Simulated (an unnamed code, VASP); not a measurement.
# YN in two plane-wave programs, part 2 of 2

Aim: how closely do two programs agree when they are given the same cell, functional and k mesh?  The structure shown is frame 250 of VASP's trajectory.

VASP 6.6.1 and the unnamed code.

So far: Starting point; VASP: dynamics, PBE.

## Step 3: unnamed code: single point, PBE

Level of this step: the unnamed code beside VASP: Kohn-Sham DFT, plane waves, PBE (unnamed code).

The unnamed code runs on its default PAW (the set named soft_2) files.

The same cell, functional, mesh and smearing now go to the unnamed code, which takes its cutoff from its data sets.

Contents of input.yaml:

```yaml
crystal:
  lattice:
    - [0.0, 4.904966, 4.904966]
    - [4.904966, 0.0, 4.904966]
    - [7.357449, 7.357449, 0.0]
  atoms:
    - { symbol: "Y", position: [0.976072617, 0.9996195692, 0.0038026767] }
    - { symbol: "Y", position: [0.0079077001, 0.9993600363, 0.3465865683] }
    - { symbol: "Y", position: [0.0312976481, 0.0091994318, 0.6783676108] }
    - { symbol: "Y", position: [0.0126260814, 0.5090656082, 0.9933364812] }
    - { symbol: "Y", position: [0.9529027316, 0.4856020409, 0.3701303944] }
    - { symbol: "Y", position: [0.9951886517, 0.5197680269, 0.6468628597] }
    - { symbol: "Y", position: [0.4853769629, 0.0023554699, 0.999601968] }
    - { symbol: "Y", position: [0.5044446791, 0.9878598547, 0.3399908039] }
    - { symbol: "Y", position: [0.5319292733, 0.9932670277, 0.6656081476] }
    - { symbol: "Y", position: [0.4832748076, 0.487829987, 0.0038117152] }
    - { symbol: "Y", position: [0.5120481977, 0.4893883056, 0.3166851717] }
    - { symbol: "Y", position: [0.4659284081, 0.504182292, 0.6974575019] }
    - { symbol: "N", position: [0.2564105439, 0.2438542897, 0.1388133305] }
    - { symbol: "N", position: [0.2843500852, 0.2399414186, 0.4552752591] }
    - { symbol: "N", position: [0.2803298738, 0.2680627144, 0.7986130111] }
    - { symbol: "N", position: [0.2841562001, 0.737536305, 0.1485496536] }
    - { symbol: "N", position: [0.2857292997, 0.7245235747, 0.4779676352] }
    - { symbol: "N", position: [0.278780016, 0.7484635979, 0.7986536502] }
    - { symbol: "N", position: [0.7687005374, 0.2687743401, 0.1179721395] }
    - { symbol: "N", position: [0.7430345083, 0.2799004111, 0.4788159592] }
    - { symbol: "N", position: [0.7906603226, 0.2430400129, 0.8082952393] }
    - { symbol: "N", position: [0.7498017316, 0.7715576418, 0.1295504733] }
    - { symbol: "N", position: [0.7398259234, 0.7894493051, 0.4768379638] }
    - { symbol: "N", position: [0.7985846385, 0.7642869492, 0.7754210053] }
hamiltonian:
  xc: pbe
  pseudopotentials: { kind: paw }
kpoints:
  mp_grid: { grid: [1, 1, 1] }
scf:
  occupations: { method: fermi_dirac, width: 0.1551 }
  n_extra_bands: 10
output:
  forces: true
  stress: true
  eigenvalues: true
  write_density: true
  write_potential: true
  elf: true
  volumetric_format: npy
```

The run is started by

```console
$ dft run input.yaml --threads 8 --pin off --max-ram 18432MiB --backend cpu --events-out ev --progress --plain --runs-dir out
```

Numbers of over 12 decimals in the logs are rounded to 6 here.

Log:

```text
scf.n_extra_bands = 10 over 96 filled bands (N_el = 192.0): the run solves 106 bands
Engine: dft, aarch64-unknown-linux-gnu
Pseudopotentials: kind: paw
Pseudopotential: Y, paw, valence charge 11, recommended cutoff 420 eV (normal), Y.paw
Pseudopotential: N, paw, valence charge 5, recommended cutoff 420 eV (normal), N.paw
Functional definition: PBE
  parameter kappa = 0.804
  parameter beta = 0.066725
  exchange = pbe_x(kappa = kappa, mu = beta*pi^2/3)
  correlation = pbe_c(beta = beta)
Crystal: 24 atoms, lattice volume = 354.021 Å³
Basis set: ecut = 420 eV, 6939 PW (Γ), exchange–correlation on 96×96×144 points (8 copies of the dense FFT grid, shifted against one another)
Bands: 106, of which v1, the nominal top of the filled ones, is band 96 counted from 1 (95 counted from 0)
Symmetry: 1 space group operations
Space group: P1 (ITA 1), of the structure as read, at distance tolerance 7.1e-5 Å
k-points: 1
Non-local potential: Y, projectors of the file, l = 0: 3, l = 1: 2, l = 2: 2, l = 3: 1
Non-local potential: N, projectors of the file, l = 0: 2, l = 1: 2, l = 2: 1
PAW form: soft (Blöchl's): semilocal exchange-correlation on the pseudo side does not see the compensation charge
PAW one-centre angular grid: Y, 590 points (default); XC on 64 Gauss nodes
PAW one-centre angular grid: N, 110 points (default); XC on 64 Gauss nodes
Initial density: superposition of atomic densities (neutral atoms: chi_scale 0, normalization atom), corrected by the library's trained network
Initial wavefunctions: pseudopotential atomic-orbital guess
Functional: x = pbe(κ = 0.804, μ = 0.219515), c = pbe(β = 0.066725)
SCF iter   1: F=—  HF=-50826.961697 eV  |F-HF|=—  |Δ(HF+E_count)|=         —  Δρ=8.14e-3  dr2=1.81e-1  ethr=1.77e-3  ⟨swp⟩=6.0  Hψ=418  notcnv=0
preconditioner: auto → Resta (q_TF=auto, 2.464 Å⁻¹)  ε∞=4.2  [insulator: Δε(μ)=2.069 eV  Ē_g=14.269 eV  σ=0.155 eV  W_gap=1.00  n_scr=88 (ndim 8)  ℏωp=25.6 eV  f_vac=0.000  D(μ)=0.06/eV (n_scr^D=0)  ε∞_Penn≈4.2]
SCF iter   2: F=—  HF=-50826.905114 eV  |F-HF|=—  |Δ(HF+E_count)|=   5.66e-2  Δρ=4.28e-3  dr2=4.05e-2  ethr=9.45e-5  ⟨swp⟩=2.0  Hψ=162  notcnv=0
SCF iter   3: F=—  HF=-50826.898527 eV  |F-HF|=—  |Δ(HF+E_count)|=   6.59e-3  Δρ=1.90e-3  dr2=1.24e-2  ethr=2.11e-5  ⟨swp⟩=2.0  Hψ=149  notcnv=0
SCF iter   4: F=—  HF=-50826.896842 eV  |F-HF|=—  |Δ(HF+E_count)|=   1.68e-3  Δρ=4.46e-4  dr2=6.91e-4  ethr=6.48e-6  ⟨swp⟩=2.0  Hψ=149  notcnv=0
SCF iter   5: F=—  HF=-50826.896904 eV  |F-HF|=—  |Δ(HF+E_count)|=   6.16e-5  Δρ=2.58e-4  dr2=2.25e-4  ethr=3.60e-7  ⟨swp⟩=2.0  Hψ=154  notcnv=0
SCF iter   6: F=—  HF=-50826.896874 eV  |F-HF|=—  |Δ(HF+E_count)|=   2.94e-5  Δρ=5.63e-5  dr2=1.03e-5  ethr=1.17e-7  ⟨swp⟩=2.0  Hψ=153  notcnv=0
SCF iter   7: F=—  HF=-50826.896763 eV  |F-HF|=—  |Δ(HF+E_count)|=   1.12e-4  Δρ=2.78e-5  dr2=3.31e-6  ethr=5.34e-9  ⟨swp⟩=2.0  Hψ=154  notcnv=0
SCF iter   8: F=—  HF=-50826.896763 eV  |F-HF|=—  |Δ(HF+E_count)|=   3.97e-8  Δρ=9.46e-6  dr2=2.86e-7  ethr=1.72e-9  ⟨swp⟩=2.0  Hψ=153  notcnv=0
SCF iter   9: F=-50826.896763 eV  HF=-50826.896763 eV  |F-HF|=4.01e-9  |Δ(HF+E_count)|=   8.25e-8  Δρ=3.10e-6  dr2=3.46e-8  ethr=5.21e-11  ⟨swp⟩=9.0  Hψ=657  notcnv=0
SCF 1 converged in 9 iterations: F = -50826.896763 eV  dr2 = 3.46e-8
  greatest PAW one-centre occupation: 0.993 electrons in one spin orbital (limit 2), on the Y atom at site 7 (counted from 0), in its partial waves of l = 0
SCF converged after 9 iterations
Free energy (F): -50826.896763 eV
Harris-Foulkes:  -50826.896763 eV  (|F-HF|=4.01e-9)
Internal energy: -50826.883191 eV  (E = F + TS)
E sigma→0 (E₀):  -50826.889977 eV
Entropy (-TS):   -0.013572 eV (-0.566 meV/atom)
Fermi energy:    12.511181 eV
--- Per-component energies (eV) ---
  E_band       = -624.523356
  E_kinetic    = 5277.807931
  E_local      = -7647.329242  (includes V_loc(G=0)·N_el)
  E_nonlocal   = 1144.478196
  E_hartree    = 2407.359000
  E_xc         = -2833.930249
  E_vxc        = -3349.234919  (∫ρ·V_xc dr)
  E_paw        = -35428.946402  (= ΣΔE_a)
  E_vpaw       = -864.962999  (= ΣTr[D̂ρ^β])
  E_aug_tail   = 0.001164  (compensation charges beyond the density's cutoff)
  E_ewald      = -13746.323591
  E_smearing   = -0.013572  (= −TS)
  E_closure    = -0.000000  (closes the sum)
  Σ components = -50826.896763   (vs F -50826.896763, Δ=0.00e0)
--- Forces (eV/Å), atoms counted from 1 ---
  atom   1  Y      0.68025778     1.46519379     0.83877897
  atom   2  Y     -0.79272539     0.00485776     0.15474955
  atom   3  Y     -2.27414455    -2.62489246    -1.24479217
  atom   4  Y      0.13763092    -0.58999869    -2.67632905
  atom   5  Y     -1.20575849    -0.42671739     3.29407781
  atom   6  Y      0.70581773     3.03152784    -0.00958843
  atom   7  Y     -0.43143664     0.45527815    -0.86880192
  atom   8  Y     -1.26512142    -0.99836401    -0.81176374
  atom   9  Y      1.20717908    -1.22517992    -0.00751822
  atom  10  Y      1.18405404     1.42029296     0.41362287
  atom  11  Y      1.57336587     0.02204558    -0.63194465
  atom  12  Y     -6.58412459    -0.75358219     1.30831924
  atom  13  N      0.65020451    -0.34608515     0.51571311
  atom  14  N      2.21883436    -0.59794291    -0.40527034
  atom  15  N     -0.07410151    -0.24551308    -1.35490793
  atom  16  N     -0.34226740    -1.62369159     0.29373236
  atom  17  N      0.24562937    -1.27884120     0.61183199
  atom  18  N      4.42910377     1.29812930     0.33914860
  atom  19  N      0.52446566     0.19964362     0.17343802
  atom  20  N     -1.70850242     0.44227256    -1.09899490
  atom  21  N      1.52398983    -0.80022804     0.17234197
  atom  22  N     -0.42010075     0.89738767     0.23755340
  atom  23  N     -0.96007311     1.66870102     0.63568515
  atom  24  N      0.97778877     0.60563664     0.12087751
  max |Σ_I F_I| component: 6.97e-5 eV/Å
--- Stress (GPa, compression-positive) ---
       10.761405       0.071515      -0.187025
        0.071515       5.199789      -0.199653
       -0.187025      -0.199654       3.982073
  P = ⅓ Tr σ = 6.6478 GPa (66.478 kbar)
--- Band table (eV) ---
  k-point 0: bands = [... 92 lower, 11.2627, 11.3357, 11.3962, 11.4407, 13.4663, 13.6933, 13.9888, 14.0607, ... 6 higher]
```

The job ended after 1.6 s (8 threads of Arm Neoverse V1, shared host; peak memory 0.48 GiB; 6.7 s of CPU time).

The run ends at a pressure of 6.65 GPa, with forces up to 6.8 eV/Å.

## Step 4: Comparison

Known differences besides the PAW data sets themselves: the cutoff is 420 eV in the unnamed code and 340 eV in VASP (PREC = Normal, projectors in real space); VASP leaves aspherical gradient terms in its spheres out (LASPH is not set), the unnamed code keeps them. Total energies have different zeros and are not compared.

Forces on 10 of the 24 atoms, picked by the larger force of the two programs (eV/Å; atoms numbered as in POSCAR):

```tsv
atom	unnamed code x, y, z	VASP x, y, z
Y3	-2.274, -2.625, -1.245	-2.270, -2.614, -1.240
Y4	0.138, -0.590, -2.676	0.136, -0.590, -2.670
Y5	-1.206, -0.427, 3.294	-1.222, -0.449, 3.294
Y6	0.706, 3.032, -0.010	0.711, 3.029, -0.006
Y10	1.184, 1.420, 0.414	1.179, 1.422, 0.419
Y12	-6.584, -0.754, 1.308	-6.627, -0.765, 1.298
N14	2.219, -0.598, -0.405	2.227, -0.593, -0.406
N18	4.429, 1.298, 0.339	4.485, 1.272, 0.353
N20	-1.709, 0.442, -1.099	-1.688, 0.466, -1.096
N23	-0.960, 1.669, 0.636	-0.966, 1.661, 0.609
```

The forces differ by 14 meV/Å r.m.s., which is 1.0 % of the r.m.s. force of 1.47 eV/Å (both taken over all components).

## Step 5: What came out

```json
{
 "r.m.s. force difference (single point, PBE)": "0.98 % of the r.m.s. force"
}
```

The r.m.s. force difference is 0.98 % of the r.m.s. force (single point, PBE), within the 3 % picked in this series as the mark of a large difference. Differences of this kind measure data sets and numerical settings, not the functional's error against experiment.

[Lines on the potential files, build, host, timing and source positions are cut from VASP's logs without a mark.]

[Logs are printed without paths, hosts, clocks, repeated set-up lines and the standing remarks that a program may print on its own settings, such as how far it seeks lower states.]

[Hosts, paths, dates, database ids (printed as entryN), source tags and the programs' standing remarks are cut or masked in the printed files.]
